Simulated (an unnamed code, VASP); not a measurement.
# V (bcc) in two plane-wave programs, part 2 of 2

Wanted: the spread between two codes on one cell, functional and k mesh. The cell is taken from a series of runs on this material, whose earlier steps may have relaxed, scaled, displaced or heated it; both programs get it as it stands.

VASP 6.6.1 and the unnamed code.

So far: The starting structure; VASP: single point, B3LYP.

**3. The unnamed code: single point, B3LYP**

Level of this step: the unnamed code beside VASP: Kohn-Sham DFT, plane waves, B3LYP (unnamed code).

The unnamed code runs on its PAW soft_1 files.

The same cell, functional (in two slightly different forms), mesh and smearing now go to the unnamed code.

Contents of input.yaml:

```yaml
crystal:
  lattice:
    - [-1.4793265109, 1.4793265109, 1.4793265109]
    - [1.4793265109, -1.4793265109, 1.4793265109]
    - [1.4793265109, 1.4793265109, -1.4793265109]
  atoms:
    - { symbol: V, position: [0.0, 0.0, 0.0] }
basis:
  ecutwfc: 420
  xc_grid: 2
hamiltonian:
  xc: b3lyp
  pseudopotentials: { kind: paw, paw: { folder: soft_1 } }
kpoints:
  mp_grid: { grid: [11, 11, 11] }
scf:
  occupations: { method: fermi_dirac, width: 0.05 }
  max_iter: 150
output:
  forces: true
  stress: true
checkpoint:
  write: "../V.b3lyp.run"
  compress: false
  write_wavefunctions: false
  write_every: 100000
```

Launch:

```console
$ dft run input.yaml --threads 4 --pin off --max-ram 13189MiB --backend cpu --events-out ev --progress --plain --runs-dir out
```

Numbers of over 12 decimals in the logs are rounded to 6 here.

The log of the run:

```text
Warning: output.stress: scf.convergence.dr2_threshold = 1e-7 eV (the SCF's general default) is looser than the 1e-10 eV advised for a printed stress (1e-10 eV for each atom of the cell: 1). What an SCF threshold leaves in a stress goes as its square root, and in the free energy as the threshold itself, and one threshold admits the most on a small cell: [figures from the program's tests cut] Set scf.convergence.dr2_threshold to 1e-10 eV or tighter. The threshold is an SCF's pass mark: one that does not reach it within its budget of iterations ends unconverged, or closes short of it on a stop that the run arms, and scf.convergence.dr2_threshold's page says what that costs each kind of run
Warning: output.stress: scf.exx.energy_threshold = 1e-6 eV is looser than the 1e-8 eV advised for a stress under a hybrid functional (1e-8 eV for each atom of the cell: 1). Every SCF of the exchange loop can meet its threshold on dr2 while the loop round them stops early: no threshold on dr2 bounds what that leaves in the stress. Set scf.exx.energy_threshold to 1e-8 eV or tighter. The threshold is the loop's pass mark: a loop that does not reach it within its budget of cycles ends unconverged, and scf.exx.energy_threshold's page has the law
Engine: dft, aarch64-unknown-linux-gnu
Pseudopotentials: kind: paw
Pseudopotential: V, paw, valence charge 13, recommended cutoff 420 eV (normal), soft_1/V.paw
Functional definition: B3LYP
  parameter a0 = 0.2
  parameter ax = 0.72
  parameter ac = 0.81
  exchange = (1 - a0 - ax)*slater_x + ax*b88_x + a0*exact_x
  correlation = (1 - ac)*vwn_rpa_c + ac*lyp_c
Crystal: 1 atoms, lattice volume = 12.949 Å³
Basis set: ecut = 420 eV, 249 PW (Γ), exchange–correlation on 36×36×36 points (8 copies of the dense FFT grid, shifted against one another)
Bands: 11, of which v1, the nominal top of the filled ones, is band 7 counted from 1 (6 counted from 0)
Symmetry: 48 space group operations
Space group: Im-3m (ITA 229), of the structure as read, at distance tolerance 2.3e-5 Å
k-points: 56 of 1331
Non-local potential: V, projectors of the file, l = 0: 3, l = 1: 2, l = 2: 3, l = 3: 1
PAW form: soft (Blöchl's): semilocal exchange-correlation on the pseudo side does not see the compensation charge
PAW frozen core: V, regenerated for the run's functional, and the local potential with it (the file was generated under x = pbe(κ = 0.804, μ = 0.219515), c = pbe(β = 0.066725))
PAW one-centre angular grid: V, 590 points (default); XC on 64 Gauss nodes
Initial density: superposition of atomic densities (chi_scale 0.1, normalization cell)
Initial wavefunctions: pseudopotential atomic-orbital guess
Functional: x = 0.1 slater + 0.9 b88, c = 0.19 vwn_rpa + 0.81 lyp, warm-up for x = 0.08 slater + 0.72 b88 + 0.2 exact, c = 0.19 vwn_rpa + 0.81 lyp
SCF iter   1: F=—  HF=-2917.769487 eV  |F-HF|=—  |Δ(HF+E_count)|=         —  Δρ=6.28e-2  dr2=4.59e-1  ethr=1.00e-1  ⟨swp⟩=4.3  Hψ=1668  notcnv=0
preconditioner: auto → none  [metal: Δε(μ)=0.134 eV  Ē_g=7.240 eV  σ=0.050 eV  W_gap=0.49  n_scr=0 (ndim 8)  ℏωp=23.1 eV  f_vac=0.000  D(μ)=1.41/eV (n_scr^D=18)]
SCF iter   2: F=—  HF=-2917.671986 eV  |F-HF|=—  |Δ(HF+E_count)|=   9.75e-2  Δρ=3.63e-2  dr2=9.75e-2  ethr=3.53e-3  ⟨swp⟩=3.2  Hψ=1746  notcnv=0  defer=3
iter 3 solved again at ethr=3.18e-5 eV; its pass at ethr=7.50e-4 eV (dr2=4.14e-3 eV) is discarded
SCF iter   3: F=—  HF=-2917.652167 eV  |F-HF|=—  |Δ(HF+E_count)|=   1.98e-2  Δρ=1.15e-2  dr2=4.05e-3  ethr=3.18e-5  ⟨swp⟩=2.2  Hψ=2573  notcnv=0  defer=3
SCF iter   4: F=—  HF=-2917.660445 eV  |F-HF|=—  |Δ(HF+E_count)|=   8.28e-3  Δρ=1.50e-3  dr2=2.60e-4  ethr=3.11e-5  ⟨swp⟩=3.0  Hψ=1434  notcnv=0  defer=1
SCF iter   5: F=—  HF=-2917.660368 eV  |F-HF|=—  |Δ(HF+E_count)|=   7.79e-5  Δρ=1.16e-4  dr2=1.12e-6  ethr=2.00e-6  ⟨swp⟩=3.0  Hψ=1094  notcnv=0
SCF iter   6: F=—  HF=-2917.660367 eV  |F-HF|=—  |Δ(HF+E_count)|=   5.07e-8  Δρ=2.35e-5  dr2=2.19e-8  ethr=8.58e-9  ⟨swp⟩=3.2  Hψ=1366  notcnv=0
SCF iter   7: F=—  HF=-2917.660367 eV  |F-HF|=—  |Δ(HF+E_count)|=   7.79e-9  Δρ=5.05e-6  dr2=1.38e-9  ethr=1.68e-10  ⟨swp⟩=3.6  Hψ=1241  notcnv=0
SCF iter   8: F=-2917.660367 eV  HF=-2917.660367 eV  |F-HF|=9.09e-13  |Δ(HF+E_count)|=  3.39e-10  Δρ=1.50e-7  dr2=1.07e-12  ethr=1.06e-11  ⟨swp⟩=3.4  Hψ=1180  notcnv=0
SCF 1 converged in 8 iterations: F = -2917.660367 eV  dr2 = 1.07e-12
  greatest PAW one-centre occupation: 1.000 electrons in one spin orbital (limit 2), on the V atom at site 0 (counted from 0), in its partial waves of l = 0
Initial density: handed on by an earlier stage of this run
Initial wavefunctions: those handed on with the density
Functional: x = 0.08 slater + 0.72 b88 + 0.2 exact, c = 0.19 vwn_rpa + 0.81 lyp
Frozen-core exchange: fock
iter 1 solved again at ethr=5.45e-4 eV; its pass at ethr=1.00e-1 eV (dr2=7.09e-2 eV) is discarded
[...]
preconditioner: auto → none  [metal: Δε(μ)=0.086 eV  Ē_g=8.629 eV  σ=0.050 eV  W_gap=0.39  n_scr=0 (ndim 8)  ℏωp=23.1 eV  f_vac=0.000  D(μ)=0.64/eV (n_scr^D=0)]
[...]
SCF 2 converged in 5 iterations: F = -2916.932384 eV  dr2 = 9.41e-8
hybrid outer 1: dexx = +8.537e-3 eV, tail = 4.76e-3 eV
Frozen-core exchange: fock
[...]
preconditioner: auto → none  [metal: Δε(μ)=0.088 eV  Ē_g=8.530 eV  σ=0.050 eV  W_gap=0.38  n_scr=0 (ndim 8)  ℏωp=23.1 eV  f_vac=0.000  D(μ)=0.52/eV (n_scr^D=0)]
[...]
SCF 3 converged in 6 iterations: F = -2916.942412 eV  dr2 = 2.52e-11
  Residual-converged pass: ⟨swp⟩=2.9  Hψ=1075  notcnv=0  max |occ|·‖R‖ = 2.4e-6 eV (tolerance 2.4e-6 eV)  dr2=2.09e-11  dr2_onsite=5.28e-11  max |Δocc| = 1.9e-11
hybrid outer 2: dexx = +4.962e-4 eV, tail = 4.88e-4 eV, Δε = 1.62e-1 eV (about 7.58e-2 eV left of the loop's levels)
Frozen-core exchange: fock
[...]
preconditioner: auto → none  [metal: Δε(μ)=0.106 eV  Ē_g=8.521 eV  σ=0.050 eV  W_gap=0.46  n_scr=0 (ndim 8)  ℏωp=23.1 eV  f_vac=0.000  D(μ)=0.48/eV (n_scr^D=0)]
[...]
SCF 4 stopped early in 3 iterations: F = -2916.943211 eV  dr2 = 3.29e-5
hybrid outer 3: dexx = +2.024e-4 eV, tail = 3.43e-4 eV, Δε = 7.19e-2 eV (about 2.48e-2 eV left of the loop's levels)
Frozen-core exchange: fock
SCF iter   1: F=—  HF=-2916.943124 eV  |F-HF|=—  |Δ(HF+E_count)|=         —  Δρ=1.05e-4  dr2=2.52e-5  ethr=2.58e-6  ⟨swp⟩=2.0  Hψ=1233  notcnv=0
preconditioner: auto → none  [insulator: Δε(μ)=0.154 eV  Ē_g=8.518 eV  σ=0.050 eV  W_gap=0.64  n_scr=0 (ndim 8)  ℏωp=23.1 eV  f_vac=0.000  D(μ)=0.42/eV (n_scr^D=0)]
SCF iter   2: F=—  HF=-2916.943325 eV  |F-HF|=—  |Δ(HF+E_count)|=   2.01e-4  Δρ=1.06e-4  dr2=1.10e-5  ethr=6.08e-9  ⟨swp⟩=3.0  Hψ=1101  notcnv=0
SCF iter   3: F=—  HF=-2916.943349 eV  |F-HF|=—  |Δ(HF+E_count)|=   2.41e-5  Δρ=8.30e-5  dr2=4.30e-6  ethr=4.92e-9  ⟨swp⟩=2.4  Hψ=1016  notcnv=0
Mixer restart at iter 3: flushing history
SCF iter   4: F=—  HF=-2916.943359 eV  |F-HF|=—  |Δ(HF+E_count)|=   1.00e-5  Δρ=5.87e-5  dr2=1.43e-6  ethr=2.34e-9  ⟨swp⟩=2.4  Hψ=1017  notcnv=0  defer=1
SCF iter   5: F=—  HF=-2916.943362 eV  |F-HF|=—  |Δ(HF+E_count)|=   3.45e-6  Δρ=4.57e-5  dr2=4.48e-7  ethr=1.04e-9  ⟨swp⟩=2.4  Hψ=1011  notcnv=0  defer=1
SCF iter   6: F=—  HF=-2916.943364 eV  |F-HF|=—  |Δ(HF+E_count)|=   1.44e-6  Δρ=1.21e-5  dr2=9.89e-9  ethr=5.38e-10  ⟨swp⟩=2.3  Hψ=1013  notcnv=0  defer=3
SCF iter   7: F=-2916.943364 eV  HF=-2916.943364 eV  |F-HF|=3.49e-9  |Δ(HF+E_count)|=  9.24e-10  Δρ=6.47e-6  dr2=3.94e-9  ethr=6.66e-11  ⟨swp⟩=3.9  Hψ=1637  notcnv=0  defer=1
SCF 5 converged in 7 iterations: F = -2916.943364 eV  dr2 = 3.94e-9
  Residual-converged pass: ⟨swp⟩=2.4  Hψ=958  notcnv=0  max |occ|·‖R‖ = 2.4e-6 eV (tolerance 2.4e-6 eV)  dr2=3.96e-9  dr2_onsite=1.00e-9  max |Δocc| = 8.1e-13
hybrid outer 4: dexx = +2.169e-4 eV, tail = 3.08e-5 eV, Δε = 7.15e-2 eV (about 5.93e-2 eV left of the loop's levels)
Frozen-core exchange: fock
SCF iter   1: F=—  HF=-2916.943369 eV  |F-HF|=—  |Δ(HF+E_count)|=         —  Δρ=8.48e-6  dr2=1.76e-8  ethr=5.40e-9  ⟨swp⟩=2.5  Hψ=1261  notcnv=0
preconditioner: auto → none  [insulator: Δε(μ)=0.221 eV  Ē_g=8.518 eV  σ=0.050 eV  W_gap=0.80  n_scr=0 (ndim 8)  ℏωp=23.1 eV  f_vac=0.000  D(μ)=0.33/eV (n_scr^D=0)]
SCF iter   2: F=-2916.943369 eV  HF=-2916.943369 eV  |F-HF|=4.99e-10  |Δ(HF+E_count)|=   3.56e-8  Δρ=4.56e-6  dr2=4.51e-9  ethr=3.83e-11  ⟨swp⟩=3.3  Hψ=1269  notcnv=0
SCF 6 converged in 2 iterations: F = -2916.943369 eV  dr2 = 4.51e-9
  Residual-converged pass: ⟨swp⟩=2.9  Hψ=1005  notcnv=0  max |occ|·‖R‖ = 2.3e-6 eV (tolerance 2.4e-6 eV)  dr2=4.53e-9  dr2_onsite=4.04e-10  max |Δocc| = 6.1e-13
hybrid outer 5: dexx = +5.657e-8 eV, tail = 1.46e-8 eV, Δε = 1.54e-3 eV (about 8.23e-4 eV left of the loop's levels), ΔF = 4.20e-30 eV/Å (tail 2.24e-30)
hybrid SCF converged: 5 outer / 23 inner (+8 warm-up), last move |dexx| = 5.66e-8 eV, tail = 1.46e-8 eV
Stability not checked: this state was not tested for a lower state beside it, because the functional holds exact exchange (a hybrid, or Hartree-Fock), whose exchange loop this test does not read (fock_operator; see scf.lower_state_search)
Free energy (F): -2916.943369 eV
Frozen-core exchange: fock
Harris-Foulkes:  -2916.943369 eV  (|F-HF|=4.99e-10)
Internal energy: -2916.940066 eV  (E = F + TS)
E sigma→0 (E₀):  -2916.941717 eV
Entropy (-TS):   -0.003303 eV (-3.303 meV/atom)
Fermi energy:    17.406206 eV
--- Per-component energies (eV) ---
  E_band       = -161.635793
  E_kinetic    = 296.997929
  E_local      = -949.830368  (includes V_loc(G=0)·N_el)
  E_nonlocal   = 81.139183
  E_hartree    = 397.419820
  E_xc         = -94.177604
  E_vxc        = -118.539734  (∫ρ·V_xc dr)
  E_exx        = -41.144742  (= α·E_x^exact, valence–valence)
  E_paw        = -1110.577419  (= ΣΔE_a)
  E_vpaw       = -183.954975  (= ΣTr[D̂ρ^β])
  E_aug_tail   = 0.001156  (compensation charges beyond the density's cutoff)
  E_ewald      = -1496.664262
  E_core_change = -0.103759  (= ΣΔE_core)
  E_smearing   = -0.003303  (= −TS)
  E_closure    = -0.000000  (closes the sum)
  Σ components = -2916.943369   (vs F -2916.943369, Δ=-4.55e-13)
--- Forces (eV/Å), atoms counted from 1 ---
  atom   1  V      0.00000000    -0.00000000     0.00000000
  max |Σ_I F_I| component: 4.21e-30 eV/Å
--- Stress (GPa, compression-positive) ---
        6.115704       0.000000       0.000000
       -0.000000       6.115704      -0.000000
        0.000000      -0.000000       6.115704
  P = ⅓ Tr σ = 6.1157 GPa (61.157 kbar)
--- Band table (eV; the first three rows and the last of 56) ---
  k-point 0: bands = ["-50.4908", "-22.4326", "-22.4326", "-22.4326", "9.7143", "18.4107", "18.4107", "18.4107", "21.0653"]
  k-point 1: bands = ["-50.4714", "-22.5252", "-22.4597", "-22.4329", "10.0942", "18.1750", "18.3337", "18.6850", "20.8657"]
  k-point 2: bands = ["-50.4191", "-22.7698", "-22.5320", "-22.4340", "11.1361", "17.2852", "17.8995", "19.4481", "20.5929"]
  k-point 55: bands = ["-50.0823", "-23.1685", "-23.1500", "-23.1500", "13.6452", "13.6510", "21.9960", "21.9960", "22.2104"]
  guard bands above this table: 2 of the run's 11 bands. The solve was not asked for them (output.publish_guard_bands: true or output.eigenvalues: true publishes all)
```

It took 19 s on 4 threads of Arm Neoverse V2, shared host; peak memory 1.4 GiB.

The run ends at a pressure of 6.12 GPa.

**4. Comparison**

Known differences besides the potentials themselves: exact exchange at q = 0 is treated differently, which shows on coarse meshes; VASP keeps PBE cores, the unnamed code makes them for the functional; the cutoff is 420 eV in the unnamed code and 400 eV in VASP; VASP's log shows a relativistic correction to its local exchange, the unnamed code's none; VASP takes a coarser grid for exact exchange (PRECFOCK = Fast). Total energies have different zeros and are not compared.

Both answers:

| quantity | unnamed code | VASP | difference |
| --- | --- | --- | --- |
| pressure (GPa) | 6.12 | 5.35 | +0.76 |

**5. Results**

* difference in pressure (single point, B3LYP): 0.76 GPa

In words: The difference in pressure is 0.76 GPa (single point, B3LYP), within the 1 GPa picked in this series as the mark of a large difference. How closely two codes agree says nothing of how well the functional describes the real material.

[Lines on the potential files, build, host, timing and source positions are cut from VASP's logs without a mark.]

[Logs are printed without paths, hosts, clocks, repeated set-up lines and the standing remarks that a program may print on its own settings, such as how far it seeks lower states.]

[Hosts, paths, dates, database ids (printed as entryN), source tags and the programs' standing remarks are cut or masked in the printed files.]

[VASP runs that did not converge can be left out without a line of their own.]
